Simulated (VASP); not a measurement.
# Sc3InB (Pm-3m) in VASP: relaxation of cell and atoms with r2SCAN

Aim: the relaxation of cell and atoms of Sc3InB with r2SCAN.

Program: VASP 6.6.1. These are calculated values, not measurements. Logs are shortened: lines on timing, memory, paths and dates and some standing lists are left out, and cuts for length are marked.

### Step 1. The cell of the first run

It takes space group Pm-3m (No. 221, cubic). The conventional cell has a = 4.560 Å, b = 4.560 Å, c = 4.560 Å, α = 90.00°, β = 90.00°, γ = 90.00°. Sc (site symmetry 4/mmm) has 2 B at 2.28 Å within 3.0 Å. Within 4.2 Å of In (site symmetry m-3m) lie 12 Sc at 3.22 Å and 8 B at 3.95 Å. B (site symmetry m-3m) has 6 Sc at 2.28 Å within 3.0 Å.

### Step 2. Relaxation of cell and atoms, r2SCAN

File POSCAR:

```
Sc3InB
1.0
    4.5600000000      0.0000000000      0.0000000000
    0.0000000000      4.5600000000      0.0000000000
    0.0000000000      0.0000000000      4.5600000000
Sc In B
3 1 1
Direct
    0.0000000000      0.5000000000      0.5000000000
    0.5000000000      0.0000000000      0.5000000000
    0.5000000000      0.5000000000      0.0000000000
    0.0000000000      0.0000000000      0.0000000000
    0.5000000000      0.5000000000      0.5000000000
```

File INCAR.step1:

```
SYSTEM = Sc3InB
ALGO = Normal
EDIFF = 1E-4
ENCUT = 600
GGA = PE
ISMEAR = -1
LASPH = .TRUE.
LCHARG = .FALSE.
LREAL = .FALSE.
LWAVE = .TRUE.
NELM = 60
PREC = Accurate
SIGMA = 0.1
```

File INCAR.step2:

```
SYSTEM = Sc3InB
ALGO = Normal
EDIFF = 1E-6
EDIFFG = -0.01
ENCUT = 600
IBRION = 2
ISIF = 3
ISMEAR = -1
ISTART = 1
LASPH = .TRUE.
LCHARG = .FALSE.
LMIXTAU = .TRUE.
LREAL = .FALSE.
LWAVE = .FALSE.
METAGGA = R2SCAN
NELM = 60
NSW = 80
PREC = Accurate
SIGMA = 0.1
```

File KPOINTS:

```
k-points
0
G
  7 7 7
  0 0 0
```

Potentials or basis: VASP PAW PBE potentials, release 64 (Sc_sv, In_d, B).

On the command line:

```console
cat potpaw_PBE.64/Sc_sv/POTCAR potpaw_PBE.64/In_d/POTCAR potpaw_PBE.64/B/POTCAR > POTCAR
cp INCAR.step1 INCAR
mpirun -np 1 vasp_std > vasp.out
cp INCAR.step2 INCAR
mpirun -np 1 vasp_std > vasp.out
```

OUTCAR:

```text
SYSTEM = Sc3InB
   EDIFF = 1E-6
   EDIFFG = -0.01
   ENCUT = 600
   IBRION = 2
   ISIF = 3
   ISMEAR = -1
   ISTART = 1
   LASPH = .TRUE.
   LREAL = .FALSE.
   METAGGA = R2SCAN
   NELM = 60
   NSW = 80
   PREC = Accurate

 ion  position               nearest neighbor table
   1  0.000  0.500  0.500-   5 2.28   5 2.28   4 3.22   2 3.22   3 3.22   4 3.22   2 3.22   4 3.22
                             4 3.22   2 3.22   3 3.22   3 3.22   3 3.22   2 3.22
   2  0.500  0.000  0.500-   5 2.28   5 2.28   4 3.22   1 3.22   3 3.22   4 3.22   1 3.22   3 3.22
                             3 3.22   3 3.22   1 3.22   4 3.22   4 3.22   1 3.22
   3  0.500  0.500  0.000-   5 2.28   5 2.28   4 3.22   1 3.22   1 3.22   2 3.22   2 3.22   2 3.22
                             4 3.22   2 3.22   1 3.22   4 3.22   1 3.22   4 3.22
   4  0.000  0.000  0.000-   1 3.22   2 3.22   3 3.22   1 3.22   2 3.22   1 3.22   3 3.22   1 3.22
                             2 3.22   3 3.22   2 3.22   3 3.22
   5  0.500  0.500  0.500-   1 2.28   2 2.28   3 2.28   3 2.28   2 2.28   1 2.28

  LATTYP: Found a simple cubic cell.
 ALAT       =     4.5600000000

  Lattice vectors:

 A1 = (   4.5600000000,   0.0000000000,   0.0000000000)
 A2 = (   0.0000000000,   4.5600000000,   0.0000000000)
 A3 = (   0.0000000000,   0.0000000000,   4.5600000000)

Analysis of symmetry for initial positions (statically):
=====================================================================
 Subroutine PRICEL returns:
 Original cell was already a primitive cell.

 Routine SETGRP: Setting up the symmetry group for a
 simple cubic supercell.

 Subroutine GETGRP returns: Found 48 space group operations
 (whereof 48 operations were pure point group operations)
 out of a pool of 48 trial point group operations.

The static configuration has the point symmetry O_h .

Analysis of symmetry for dynamics (positions and initial velocities):
=====================================================================
 Subroutine PRICEL returns:
 Original cell was already a primitive cell.

 Routine SETGRP: Setting up the symmetry group for a
 simple cubic supercell.

 Subroutine GETGRP returns: Found 48 space group operations
 (whereof 48 operations were pure point group operations)
 out of a pool of 48 trial point group operations.

The dynamic configuration has the point symmetry O_h .

 Subroutine INISYM returns: Found 48 space group operations
 (whereof 48 operations are pure point group operations),
 and found     1 'primitive' translations

----------------------------------------------------------------------------------------

                                     Primitive cell

  volume of cell :      94.8188

  direct lattice vectors                    reciprocal lattice vectors
     4.560000000  0.000000000  0.000000000     0.219298246  0.000000000  0.000000000
     0.000000000  4.560000000  0.000000000     0.000000000  0.219298246  0.000000000
     0.000000000  0.000000000  4.560000000     0.000000000  0.000000000  0.219298246

  length of vectors
     4.560000000  4.560000000  4.560000000     0.219298246  0.219298246  0.219298246

  position of ions in fractional coordinates (direct lattice)
     0.000000000  0.500000000  0.500000000
     0.500000000  0.000000000  0.500000000
     0.500000000  0.500000000  0.000000000
     0.000000000  0.000000000  0.000000000
     0.500000000  0.500000000  0.500000000

  ion indices of the primitive-cell ions
   primitive index   ion index
                 1           1
                 2           2
                 3           3
                 4           4
                 5           5

----------------------------------------------------------------------------------------

 KPOINTS: k-points

Automatic generation of k-mesh.
 Grid dimensions read from file:
 generate k-points for:    7    7    7

 Generating k-lattice:

  Cartesian coordinates                     Fractional coordinates (reciprocal lattice)
     0.031328321  0.000000000  0.000000000     0.142857143  0.000000000  0.000000000
     0.000000000  0.031328321  0.000000000     0.000000000  0.142857143  0.000000000
     0.000000000  0.000000000  0.031328321     0.000000000  0.000000000  0.142857143

  Length of vectors
     0.031328321  0.031328321  0.031328321

  Shift w.r.t. Gamma in fractional coordinates (k-lattice)
     0.000000000  0.000000000  0.000000000

 Subroutine IBZKPT returns following result:
 ===========================================

 Found     20 irreducible k-points:

 Following reciprocal coordinates:
            Coordinates               Weight
  0.000000  0.000000  0.000000      1.000000
  0.142857  0.000000  0.000000      6.000000
  0.285714  0.000000  0.000000      6.000000
  0.428571  0.000000  0.000000      6.000000
  0.142857  0.142857  0.000000     12.000000
  0.285714  0.142857  0.000000     24.000000
[... 12 lines left out ...]
  0.428571  0.428571  0.285714     24.000000
  0.428571  0.428571  0.428571      8.000000
   k-points           NKPTS =     20   k-points in BZ     NKDIM =     20   number of bands    NBANDS=     29
   number of dos      NEDOS =    301   number of ions     NIONS =      5
   total plane-waves  NPLWV =  46656
   dimension x,y,z NGX =    36 NGY =   36 NGZ =   36
   dimension x,y,z NGXF=    72 NGYF=   72 NGZF=   72
   ions per type =               3   1   1
   NGX,Y,Z   is equivalent  to a cutoff of  13.12, 13.12, 13.12 a.u.
   NGXF,Y,Z  is equivalent  to a cutoff of  26.25, 26.25, 26.25 a.u.
 SYSTEM =  Sc3InB
   PREC   = accura    normal or accurate (medium, high low for compatibility)
   ISTART =      1    job   : 0-new  1-cont  2-samecut
   ICHARG =      0    charge: 1-file 2-atom 10-const
   ISPIN  =      1    spin polarized calculation?
   LNONCOLLINEAR =      F non collinear calculations
   LSORBIT =      F    spin-orbit coupling
   LASPH  =      T    aspherical Exc in radial PAW
   ENCUT  =  600.0 eV  44.10 Ry    6.64 a.u.   9.11  9.11  9.11*2*pi/ulx,y,z
   NELM   =     60;   NELMIN=  2; NELMDL=  0     # of ELM steps
   EDIFF  = 0.1E-05   stopping-criterion for ELM
   LREAL  =      F    real-space projection
   EDIFFG = -.1E-01   stopping-criterion for IOM
   NSW    =     80    number of steps for IOM
   IBRION =      2    ionic relax: 0-MD 1-quasi-New 2-CG
   NFREE  =      1    steps in history (QN), initial steepest desc. (CG)
   ISIF   =      3    stress and relaxation
   ISYM   =      2    0-nonsym 1-usesym 2-fastsym
   POTIM  = 0.5000    time-step for ionic-motion
   TEBEG  =    0.0;   TEEND  =   0.0 temperature during run
   PSTRESS=    0.0 pullay stress
   NELECT =      49.0000    total number of electrons
   NUPDOWN=      -1.0000    fix difference up-down
   EMIN   =  10.00;   EMAX   =-10.00  energy-range for DOS
   EFERMI =   0.00;   METHOD = LEGACY
   ISMEAR =    -1;   SIGMA  =   0.10  broadening in eV -4-tet -1-fermi 0-gaus
   EFERMI_NEDOS =   21; number of points for ismear=-14 and -15
   IALGO  =     38    algorithm
   IMIX   =      4    mixing-type and parameters
     AMIX     =   0.40;   BMIX     =  1.00
     AMIX_MAG =   1.60;   BMIX_MAG =  1.00
  volume/ion in A,a.u.               =      18.96       127.97
  Fermi-wavevector in a.u.,A,eV,Ry     =   1.313738  2.482604 23.482389  1.725907
  Thomas-Fermi vector in A             =   2.444040
   LORBIT       =      0    0 simple, 1 ext, 2 COOP (PROOUT), +10 PAW based schemes
   METAGGA = R2SCAN    functional components
   LHFCALC =     F    Hartree Fock is set to
   AEXX    =    0.0000 exact exchange contribution
   IVDW    =     0    specifies the selected vdW correction
   LEPSILON=     F    determine dielectric tensor
   LRPA    =     F    only Hartree local field effects (RPA)
 conjugate gradient relaxation of ions
 non-spin polarized calculation
  energy-cutoff  :      600.00
  volume of cell :       94.82
 maximum number of plane-waves:      3181
   NGX = 19   NGY = 19   NGZ = 19

--------------------------------------- Ionic step        1  -------------------------------------------

 number of electron      49.0000020 magnetization

 Free energy of the ion-electron system (eV)
  ---------------------------------------------------
  ext. energy  EPLUGINS =         0.00000000
  ---------------------------------------------------
  free energy    TOTEN  =       -66.37741957 eV

  energy without entropy =      -66.25068325  energy(sigma->0) =      -66.31405141

------------------------ aborting loop because EDIFF is reached ----------------------------------------

  FORCE on cell =-STRESS in cart. coord.  units (eV):
  Direction    XX          YY          ZZ          XY          YZ          ZX
  --------------------------------------------------------------------------------------
  -------------------------------------------------------------------------------------
  Total        4.7311578      4.7311578      4.7311578     -0.0000000      0.0000000     -0.0000000
  in kB       79.9435614     79.9435614     79.9435614     -0.0000000      0.0000000     -0.0000000
  external PRESSURE =      79.9435614 kB  Pullay stress =       0.0000000 kB
[... 63 lines left out ...]
  energy  without entropy=      -66.3736069529  energy(sigma->0) =      -66.43871373

--------------------------------------- Ionic step        3  -------------------------------------------

 number of electron      48.9999981 magnetization

 Free energy of the ion-electron system (eV)
  ---------------------------------------------------
  ext. energy  EPLUGINS =         0.00000000
  ---------------------------------------------------
  free energy    TOTEN  =       -66.56937039 eV

  energy without entropy =      -66.44161299  energy(sigma->0) =      -66.50549169

 E-fermi :   4.4824     XC(G=0): -10.9861

 val. band max:        4.4639213555   @ k =   0.2857   0.2857   0.0000
 cond. band min:       4.5080067632   @ k =   0.1429   0.1429   0.0000
 fundamental gap:      0.0440854077
 Fermi energy:         4.4824160083

 k-point     1 :       0.0000    0.0000    0.0000
  band No.  band energies     occupation
      1     -46.6778      2.00000
      2     -46.6250      2.00000
      3     -46.6250      2.00000
      4     -24.4587      2.00000
      5     -24.4587      2.00000
      6     -24.4587      2.00000
[... 661 lines left out ...]
  FREE ENERGIE OF THE ION-ELECTRON SYSTEM (eV)
  ---------------------------------------------------
  free  energy   TOTEN  =       -66.5693703904 eV

  energy  without entropy=      -66.4416129923  energy(sigma->0) =      -66.50549169

 reached required accuracy - stopping structural energy minimisation
```

It took 3.7 min on 1 thread of Intel Xeon 6975P-C (Granite Rapids), shared host; peak memory 0.27 GiB.

What came out:

* Free energy: -66.5694 eV
* Relaxed volume: 20.61 Å³/atom
* Relaxed cell: a = 4.689 Å, b = 4.689 Å, c = 4.689 Å, α = 90.00°, β = 90.00°, γ = 90.00°
* Space group after relaxing (to 0.1 Å): Pm-3m (No. 221)
* Energy gained by relaxing: 38.4 meV/atom
* Ionic steps: 3
* Pressure after relaxing: 0.0 GPa
* Band gap on the k mesh: zero (an odd number of electrons rules out a gap without spin polarisation)

Step by step:
| step | energy change (eV) | largest force (eV/Å) | pressure (GPa) | volume (Å³) |
| --- | --- | --- | --- | --- |
| 1 | 0.0000 | 0.0000 | 7.99 | 94.82 |
| 2 | -0.1264 | 0.0000 | -3.81 | 108.41 |
| 3 | -0.1920 | 0.0000 | 0.00 | 103.07 |

Final structure:
```
Sc In B
1.0
     4.68854    0.00000    0.00000
     0.00000    4.68854    0.00000
     0.00000    0.00000    4.68854
Sc In B
3 1 1
Direct
  0.00000 0.50000 0.50000
  0.50000 0.00000 0.50000
  0.50000 0.50000 0.00000
  0.00000 0.00000 0.00000
  0.50000 0.50000 0.50000
```

Levels at points of the mesh, in eV from the Fermi level:
```tsv
k point	band 22	band 23	band 24	band 25	band 26	band 27	band 28	band 29
(0.00, 0.00, 0.00)	-0.32	0.11	0.11	0.49	0.49	0.49	2.95	2.95
```

Caveat: the PAW data sets were made with another functional, which shifts forces and pressure a little; spin-orbit coupling is left out, which moves the levels of the heavy elements.

The gap in the log of VASP goes by the Fermi energy; the results here count the filled bands.